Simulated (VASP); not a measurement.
InSb (zinc blende): the formation energy from VASP (plane waves, PAW) at several levels of theory. The references are the elements' solids at the same level; no temperature or zero-point terms are added.   Spin-orbit coupling is left out.

```json
[
 {"level": "LDA", "formation energy (eV/atom)": "-0.090", "error against measurement (eV/atom)": "+0.07"},
 {"level": "PBE", "formation energy (eV/atom)": "-0.122", "error against measurement (eV/atom)": "+0.04"},
 {"level": "PBEsol", "formation energy (eV/atom)": "-0.078", "error against measurement (eV/atom)": "+0.08"}
]
```

Measured: -0.160 eV/atom at 298 K (as given by Yubo Zhang et al., npj Computational Materials (2018), doi:10.1038/s41524-018-0065-z).

The cell of the LDA run:

Space group F-43m (No. 216); a = 6.4554 Å, b = 6.4554 Å, c = 6.4554 Å, α = 90.00°, β = 90.00°, γ = 90.00°

```csv
atom,site,symmetry,x,y,z
In,4a,-43m,0.0000,0.0000,0.0000
Sb,4d,-43m,0.7500,0.7500,0.7500
```
(The calculation used a cell of 2 atoms; values per cell refer to that cell.)

Only levels that ran to the end are used. Left out are those held back, those with too coarse a band path, GW runs whose mesh misses a band edge, hybrids' fits of cells that aren't cubic and levels without matching references; a question may draw on a part of the rest.
